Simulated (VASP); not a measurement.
# Ba15Sb8O4 (a cell with a defect) in VASP: single point with HSE06

Aim: the single point of Ba15Sb8O4 (a cell with a defect) with HSE06.

All numbers are computed with VASP 6.6.1; they aren't measurements. Logs are shortened: lines on timing, memory, paths and dates and some standing lists are left out, and cuts for length are marked.

## (1) The cell of the first run

The cell holds a defect, 27 atoms: a = 10.407 Å, b = 10.407 Å, c = 9.758 Å, α = 105.46°, β = 105.46°, γ = 90.00°.

## (2) Single point, HSE06

File POSCAR:

```
Ba15Sb8O4
1.0
    0.0000000000    -10.4066878700      0.0000000000
   10.4066878700      0.0000000000      0.0000000000
   -2.6016719700      2.6016719700      9.0379954000
Ba Sb O
15 8 4
Direct
    0.1812242400      0.1794154700      0.6641872500
    0.2487030700      0.0047015800      0.0055915300
    0.0049075300      0.2487988400      0.0048554000
    0.3446590100      0.8527949000      0.3658712800
    0.1836353700      0.6544014500      0.6676251700
    0.2568237600      0.5029362700      0.0267445500
   -0.0029194500      0.7455975100     -0.0083986600
    0.8551448600      0.3413066200      0.3654547900
    0.6550340900      0.1832129500      0.6680494300
    0.7446089700     -0.0030622400     -0.0091215800
    0.5027067900      0.2578025300      0.0276497600
    0.8509389700      0.8515336900      0.3770592400
    0.6560781000      0.6527293400      0.6550782900
    0.7503815400      0.5039729400      0.0030153000
    0.5039994300      0.7504936700      0.0009938400
    0.4292225300      0.4291459100      0.7487262000
    0.0579863100      0.0588040200      0.2680720600
    0.4221737400      0.9305274200      0.7315061100
    0.0536049400      0.5884243700      0.2764171400
    0.9299620000      0.4227924900      0.7315179600
    0.5879669000      0.0541079600      0.2763224100
    0.9296820300      0.9305930800      0.7409475500
    0.5836370000      0.5862057500      0.2727553500
    0.2351854600      0.2346384200     -0.0503273100
    0.2371710400      0.7319224100     -0.0428694800
    0.7323561000      0.2374697700     -0.0420481200
    0.7297940900      0.7289922600     -0.0672253700
```

File INCAR.step1:

```
PREC = Accurate
ENCUT = 520
EDIFF = 1E-5
ISMEAR = 0
SIGMA = 0.01
LREAL = Auto
LASPH = T
NELM = 80
ALGO = Normal
ISIF = 2
LWAVE = T
LCHARG = F
GGA = PE
NELECT = 216.0
NBANDS = 126
LUSENCCL = F
```

File INCAR.step2:

```
PREC = Accurate
ENCUT = 520
EDIFF = 1E-6
ISMEAR = 0
SIGMA = 0.01
LREAL = Auto
LASPH = T
NELM = 80
ALGO = Normal
ISIF = 2
LWAVE = F
LCHARG = F
GGA = PE
LHFCALC = T
HFSCREEN = 0.2079
PRECFOCK = Fast
ISTART = 1
NELECT = 216.0
NBANDS = 126
LUSENCCL = F
```

File KPOINTS:

```
Automatic mesh
0
Gamma
  1 1 1
```

Potentials or basis: VASP PAW PBE potentials, release 64 (Ba_sv, Sb, O).

The run is started by

```
> cat potpaw_PBE.64/Ba_sv/POTCAR potpaw_PBE.64/Sb/POTCAR potpaw_PBE.64/O/POTCAR > POTCAR
> cp INCAR.step1 INCAR
> mpirun -np 1 vasp_gam > vasp.out
> cp INCAR.step2 INCAR
> mpirun -np 1 vasp_gam > vasp.out
```

OUTCAR:

```text
PREC = Accurate
   ENCUT = 520
   EDIFF = 1E-6
   ISMEAR = 0
   LREAL = Auto
   LASPH = T
   NELM = 80
   ISIF = 2
   GGA = PE
   LHFCALC = T
   HFSCREEN = 0.2079
   PRECFOCK = Fast
   ISTART = 1
   NELECT = 216.0

 ion  position               nearest neighbor table
   1  0.181  0.179  0.664-  24 2.59  16 3.44  17 3.60  18 3.67  20 3.70  22 4.02  11 4.07   6 4.08
                             2 4.11   3 4.11   8 4.49   4 4.50  12 4.59
   2  0.249  0.005  0.006-  24 2.59  25 2.75  18 3.53  22 3.56  17 3.57   3 3.59  11 3.66   7 3.71
                            21 3.74  15 3.75   1 4.11   4 4.12   5 4.13
   3  0.005  0.249  0.005-  24 2.59  26 2.75  20 3.53  22 3.55  17 3.57   2 3.59   6 3.65  10 3.72
                            19 3.75  14 3.75   8 4.11   1 4.11   9 4.12
   4  0.345  0.853  0.366-  18 3.31  21 3.70  17 3.74  23 3.82  19 3.85   2 4.12   6 4.12  15 4.21
                             7 4.30   1 4.50   9 4.52  13 4.59   5 4.65
   5  0.184  0.654  0.668-  25 2.62  16 3.54  19 3.57  18 3.61  20 3.85  15 3.90  22 3.96   7 4.04
                             6 4.11   2 4.13   8 4.53   4 4.65  12 4.70
   6  0.257  0.503  0.027-  25 2.64  24 2.68  23 3.55  16 3.56  19 3.58  11 3.61   3 3.65   7 3.71
                            15 3.74  20 3.75   1 4.08   5 4.11   4 4.12
   7  0.997  0.746  0.992-  25 2.61  27 2.68  22 3.43  19 3.51  17 3.56  20 3.57  14 3.64  10 3.71
                             2 3.71   6 3.71   5 4.04  13 4.05   4 4.30  12 4.30
   8  0.855  0.341  0.365-  20 3.31  17 3.69  19 3.71  21 3.84  23 3.89   3 4.11  11 4.14  14 4.21
                            10 4.28   1 4.49   5 4.53  13 4.58   9 4.65
   9  0.655  0.183  0.668-  26 2.63  16 3.55  21 3.57  20 3.61  18 3.85  14 3.91  22 3.94  10 4.03
[... 29 lines left out ...]
  24  0.235  0.235  0.950-   2 2.59   3 2.59   1 2.59  11 2.68   6 2.68
  25  0.237  0.732  0.957-   7 2.61   5 2.62   6 2.64  15 2.69   2 2.75
  26  0.732  0.237  0.958-  10 2.61   9 2.63  11 2.65  14 2.69   3 2.75
  27  0.730  0.729  0.933-  13 2.51  15 2.60  14 2.60   7 2.68  10 2.69

  LATTYP: Found a base centered monoclinic cell.
 ALAT       =    14.7172791251
 B/A-ratio  =     1.0000000000
 C/A-ratio  =     0.6630447556
 COS(beta)  =    -0.3770484543

  Lattice vectors:

 A1 = (   0.0000000000, -10.4066878700,   0.0000000000)
 A2 = (  10.4066878700,   0.0000000000,   0.0000000000)
 A3 = (  -2.6016719700,   2.6016719700,   9.0379954000)

Analysis of symmetry for initial positions (statically):
=====================================================================
 Subroutine PRICEL returns:
 Original cell was already a primitive cell.

 Routine SETGRP: Setting up the symmetry group for a
 base centered monoclinic supercell.

 Subroutine GETGRP returns: Found  1 space group operations
 (whereof  1 operations were pure point group operations)
 out of a pool of  4 trial point group operations.

The static configuration has the point symmetry C_1 .

Analysis of symmetry for dynamics (positions and initial velocities):
=====================================================================
 Subroutine PRICEL returns:
 Original cell was already a primitive cell.

 Routine SETGRP: Setting up the symmetry group for a
 base centered monoclinic supercell.

 Subroutine GETGRP returns: Found  1 space group operations
 (whereof  1 operations were pure point group operations)
 out of a pool of  4 trial point group operations.

The dynamic configuration has the point symmetry C_1 .

 Subroutine INISYM returns: Found  1 space group operations
 (whereof  1 operations are pure point group operations),
 and found     1 'primitive' translations

----------------------------------------------------------------------------------------

                                     Primitive cell

  volume of cell :     978.8072

  direct lattice vectors                    reciprocal lattice vectors
     0.000000000-10.406687870  0.000000000     0.000000000 -0.096092053  0.027661001
    10.406687870  0.000000000  0.000000000     0.096092053  0.000000000  0.027661001
    -2.601671970  2.601671970  9.037995400    -0.000000000  0.000000000  0.110644004

  length of vectors
    10.406687870 10.406687870  9.758214741     0.099994068  0.099994068  0.110644004

  position of ions in fractional coordinates (direct lattice)
     0.181224240  0.179415470  0.664187250
     0.248703070  0.004701580  0.005591530
     0.004907530  0.248798840  0.004855400
     0.344659010  0.852794900  0.365871280
     0.183635370  0.654401450  0.667625170
     0.256823760  0.502936270  0.026744550
[... 19 lines left out ...]
     0.732356100  0.237469770  0.957951880
     0.729794090  0.728992260  0.932774630

  ion indices of the primitive-cell ions
   primitive index   ion index
                 1           1
                 2           2
                 3           3
                 4           4
                 5           5
                 6           6
[... 19 lines left out ...]
                26          26
                27          27

----------------------------------------------------------------------------------------

 KPOINTS: Automatic mesh

Automatic generation of k-mesh.
 Grid dimensions read from file:
 generate k-points for:    1    1    1

 Generating k-lattice:

  Cartesian coordinates                     Fractional coordinates (reciprocal lattice)
     0.000000000 -0.096092053  0.027661001     1.000000000  0.000000000  0.000000000
     0.096092053  0.000000000  0.027661001     0.000000000  1.000000000  0.000000000
    -0.000000000  0.000000000  0.110644004     0.000000000  0.000000000  1.000000000

  Length of vectors
     0.099994068  0.099994068  0.110644004

  Shift w.r.t. Gamma in fractional coordinates (k-lattice)
     0.000000000  0.000000000  0.000000000

 Subroutine IBZKPT returns following result:
 ===========================================

 Found      1 irreducible k-points:

 Following reciprocal coordinates:
            Coordinates               Weight
  0.000000  0.000000  0.000000      1.000000
   k-points           NKPTS =      1   k-points in BZ     NKDIM =      1   number of bands    NBANDS=    126
   number of dos      NEDOS =    301   number of ions     NIONS =     27
   total plane-waves  NPLWV = 512000
   dimension x,y,z NGX =    80 NGY =   80 NGZ =   80
   dimension x,y,z NGXF=   160 NGYF=  160 NGZF=  160
   ions per type =              15   8   4
   NGX,Y,Z   is equivalent  to a cutoff of  12.78, 12.78, 13.63 a.u.
   NGXF,Y,Z  is equivalent  to a cutoff of  25.56, 25.56, 27.26 a.u.
 SYSTEM =  unknown system
   PREC   = accura    normal or accurate (medium, high low for compatibility)
   ISTART =      1    job   : 0-new  1-cont  2-samecut
   ICHARG =      0    charge: 1-file 2-atom 10-const
   ISPIN  =      1    spin polarized calculation?
   LNONCOLLINEAR =      F non collinear calculations
   LSORBIT =      F    spin-orbit coupling
   LASPH  =      T    aspherical Exc in radial PAW
   ENCUT  =  520.0 eV  38.22 Ry    6.18 a.u.  19.35 19.35 18.14*2*pi/ulx,y,z
   NELM   =     80;   NELMIN=  2; NELMDL=  0     # of ELM steps
   EDIFF  = 0.1E-05   stopping-criterion for ELM
   LREAL  =      T    real-space projection
   EDIFFG = 0.1E-04   stopping-criterion for IOM
   NSW    =      0    number of steps for IOM
   IBRION =     -1    ionic relax: 0-MD 1-quasi-New 2-CG
   NFREE  =      0    steps in history (QN), initial steepest desc. (CG)
   ISIF   =      2    stress and relaxation
   ISYM   =      3    0-nonsym 1-usesym 2-fastsym
   POTIM  = 0.5000    time-step for ionic-motion
   TEBEG  =    0.0;   TEEND  =   0.0 temperature during run
   PSTRESS=    0.0 pullay stress
   NELECT =     216.0000    total number of electrons
   NUPDOWN=      -1.0000    fix difference up-down
   EMIN   =  10.00;   EMAX   =-10.00  energy-range for DOS
   EFERMI =   0.00;   METHOD = LEGACY
   ISMEAR =     0;   SIGMA  =   0.01  broadening in eV -4-tet -1-fermi 0-gaus
   EFERMI_NEDOS =   21; number of points for ismear=-14 and -15
   IALGO  =     38    algorithm
   IMIX   =      1    mixing-type and parameters
     AMIX     =   0.40;   BMIX     =  1.00
     AMIX_MAG =   1.60;   BMIX_MAG =  1.00
  volume/ion in A,a.u.               =      36.25       244.64
  Fermi-wavevector in a.u.,A,eV,Ry     =   0.989298  1.869502 13.316159  0.978710
  Thomas-Fermi vector in A             =   2.120886
   LORBIT       =      0    0 simple, 1 ext, 2 COOP (PROOUT), +10 PAW based schemes
   GGA     = PE    functional components
   LHFCALC =     T    Hartree Fock is set to
   PRECFOCK=fast      Normal, Fast or Accurate (Low or Medium for compatibility)
   ENCUT4O =  -1.0   cutoff for four orbital integrals eV
   NKREDX  =     1    reduce k-point grid by
   NKREDY  =     1    reduce k-point grid by
   NKREDZ  =     1    reduce k-point grid by
   AEXX    =    0.2500 exact exchange contribution
   HFSCREEN=    0.2079 screening length (either q_TF or 0.3 A-1)
   HFSCREENC=   0.2079 screening length for correlation (either q_TF or 0.3 A-1)
   ENCUTFOCK=  -1.0 apply spherical cutoff to Coloumb kernel
   IVDW    =     0    specifies the selected vdW correction
   LEPSILON=     F    determine dielectric tensor
   LRPA    =     F    only Hartree local field effects (RPA)
 non-spin polarized calculation
 Gauss-broadening in eV      SIGMA  =   0.01
  energy-cutoff  :      520.00
  volume of cell :      978.81
 maximum number of plane-waves:     13192
 NGX is ok and might be reduce to    80
  NGX = 40; NGY = 40; NGZ = 40

 number of electron     215.9999995 magnetization

 Free energy of the ion-electron system (eV)
  ---------------------------------------------------
  ext. energy  EPLUGINS =         0.00000000
  ---------------------------------------------------
  free energy    TOTEN  =      -131.27956029 eV

  energy without entropy =     -131.27956029  energy(sigma->0) =     -131.27956029

 E-fermi :   2.6284     XC(G=0):  -7.1629

 val. band max:        2.5079370089   @ k =   0.0000   0.0000   0.0000
 cond. band min:       4.3288354080   @ k =   0.0000   0.0000   0.0000
 fundamental gap:      1.8208983991
 Fermi energy:         2.6284458303

 k-point     1 :       0.0000    0.0000    0.0000
  band No.  band energies     occupation
      1     -27.7756      2.00000
      2     -27.7640      2.00000
      3     -27.2688      2.00000
      4     -27.2401      2.00000
      5     -27.2177      2.00000
      6     -27.1581      2.00000
[... 112 lines left out ...]
    119       5.3935      0.00000
    120       5.3999      0.00000
 [bands above 120 left out]

------------------------ aborting loop because EDIFF is reached ----------------------------------------

  FORCE on cell =-STRESS in cart. coord.  units (eV):
  Direction    XX          YY          ZZ          XY          YZ          ZX
  --------------------------------------------------------------------------------------
  -------------------------------------------------------------------------------------
  Total       23.0201734     23.0048242     24.5542601     -1.0194055      0.4419915     -0.6142499
  in kB       37.6809636     37.6558389     40.1920596     -1.6686312      0.7234813     -1.0054453
  external PRESSURE =      38.5096207 kB  Pullay stress =       0.0000000 kB

 VOLUME and BASIS-vectors are now :
 -----------------------------------------------------------------------------
  energy-cutoff  :      520.00
  volume of cell :      978.81
      direct lattice vectors                 reciprocal lattice vectors
     0.000000000-10.406687870  0.000000000     0.000000000 -0.096092053  0.027661001
    10.406687870  0.000000000  0.000000000     0.096092053  0.000000000  0.027661001
    -2.601671970  2.601671970  9.037995400    -0.000000000  0.000000000  0.110644004

 POSITION                                       TOTAL-FORCE (eV/Angst)
 -----------------------------------------------------------------------------------
      0.13912     -0.15795      6.00292        -0.023218      0.031752     -0.181412
      0.03438     -2.57363      0.05054        -0.075660     -0.019837      0.096747
      2.57654     -0.03844      0.04388         0.021372      0.078613      0.095814
      7.92289     -2.63488      3.30674        -0.008239     -0.003990     -0.011091
      5.07321     -0.17409      6.03399        -0.016970      0.032485     -0.202211
      5.16432     -2.60310      0.24172        -0.039625      0.014438      0.092929
[... 19 lines left out ...]
     -0.02100     -5.12912      8.65796         0.038220     -0.044048      0.102931
      5.15962     -5.16797      8.43041         0.048430     -0.042404      0.134229
 -----------------------------------------------------------------------------------
    total drift:                               -0.007469      0.013809     -0.013112

  FREE ENERGIE OF THE ION-ELECTRON SYSTEM (eV)
  ---------------------------------------------------
  free  energy   TOTEN  =      -131.2795602869 eV

  energy  without entropy=     -131.2795602869  energy(sigma->0) =     -131.27956029
```

Run time: 7.3 min. Hardware: 1 × NVIDIA H100 80GB with 1 thread of Intel Xeon Platinum 8481C at 2.70GHz (Sapphire Rapids), shared host; peak memory 1.7 GiB.

Results:

```yaml
Free_energy: -131.2796 eV
Largest_force: 0.258 eV/Å
```

Forces on the atoms (eV/Å):
```
Ba  -0.023  0.032 -0.181
Ba  -0.076 -0.020  0.097
Ba   0.021  0.079  0.096
Ba  -0.008 -0.004 -0.011
Ba  -0.017  0.032 -0.202
Ba  -0.040  0.014  0.093
Ba   0.007  0.043  0.046
Ba   0.012  0.011 -0.005
Ba  -0.027  0.020 -0.199
Ba  -0.044 -0.006  0.044
Ba  -0.015  0.035  0.100
Ba  -0.001 -0.004  0.013
Ba  -0.026  0.033 -0.255
Ba  -0.061  0.008  0.055
Ba  -0.009  0.067  0.057
Sb   0.047 -0.049 -0.129
Sb   0.027 -0.032  0.052
Sb   0.029 -0.038 -0.051
Sb  -0.062 -0.056  0.040
Sb   0.031 -0.031 -0.057
Sb   0.057  0.057  0.036
Sb   0.030 -0.039 -0.099
Sb  -0.041  0.030  0.062
O    0.051 -0.048  0.063
O    0.051 -0.046  0.101
O    0.038 -0.044  0.103
O    0.048 -0.042  0.134
```

Caveat: the k points lie up to 0.70 Å⁻¹ apart; the cell carries a net charge on a neutralising background, which shifts energy and pressure; the cell is charged against a uniform background, so pressure and absolute levels hang on convention; the PAW data sets were made with another functional, which shifts forces and pressure a little; spin-orbit coupling is left out, which moves the levels of the heavy elements.
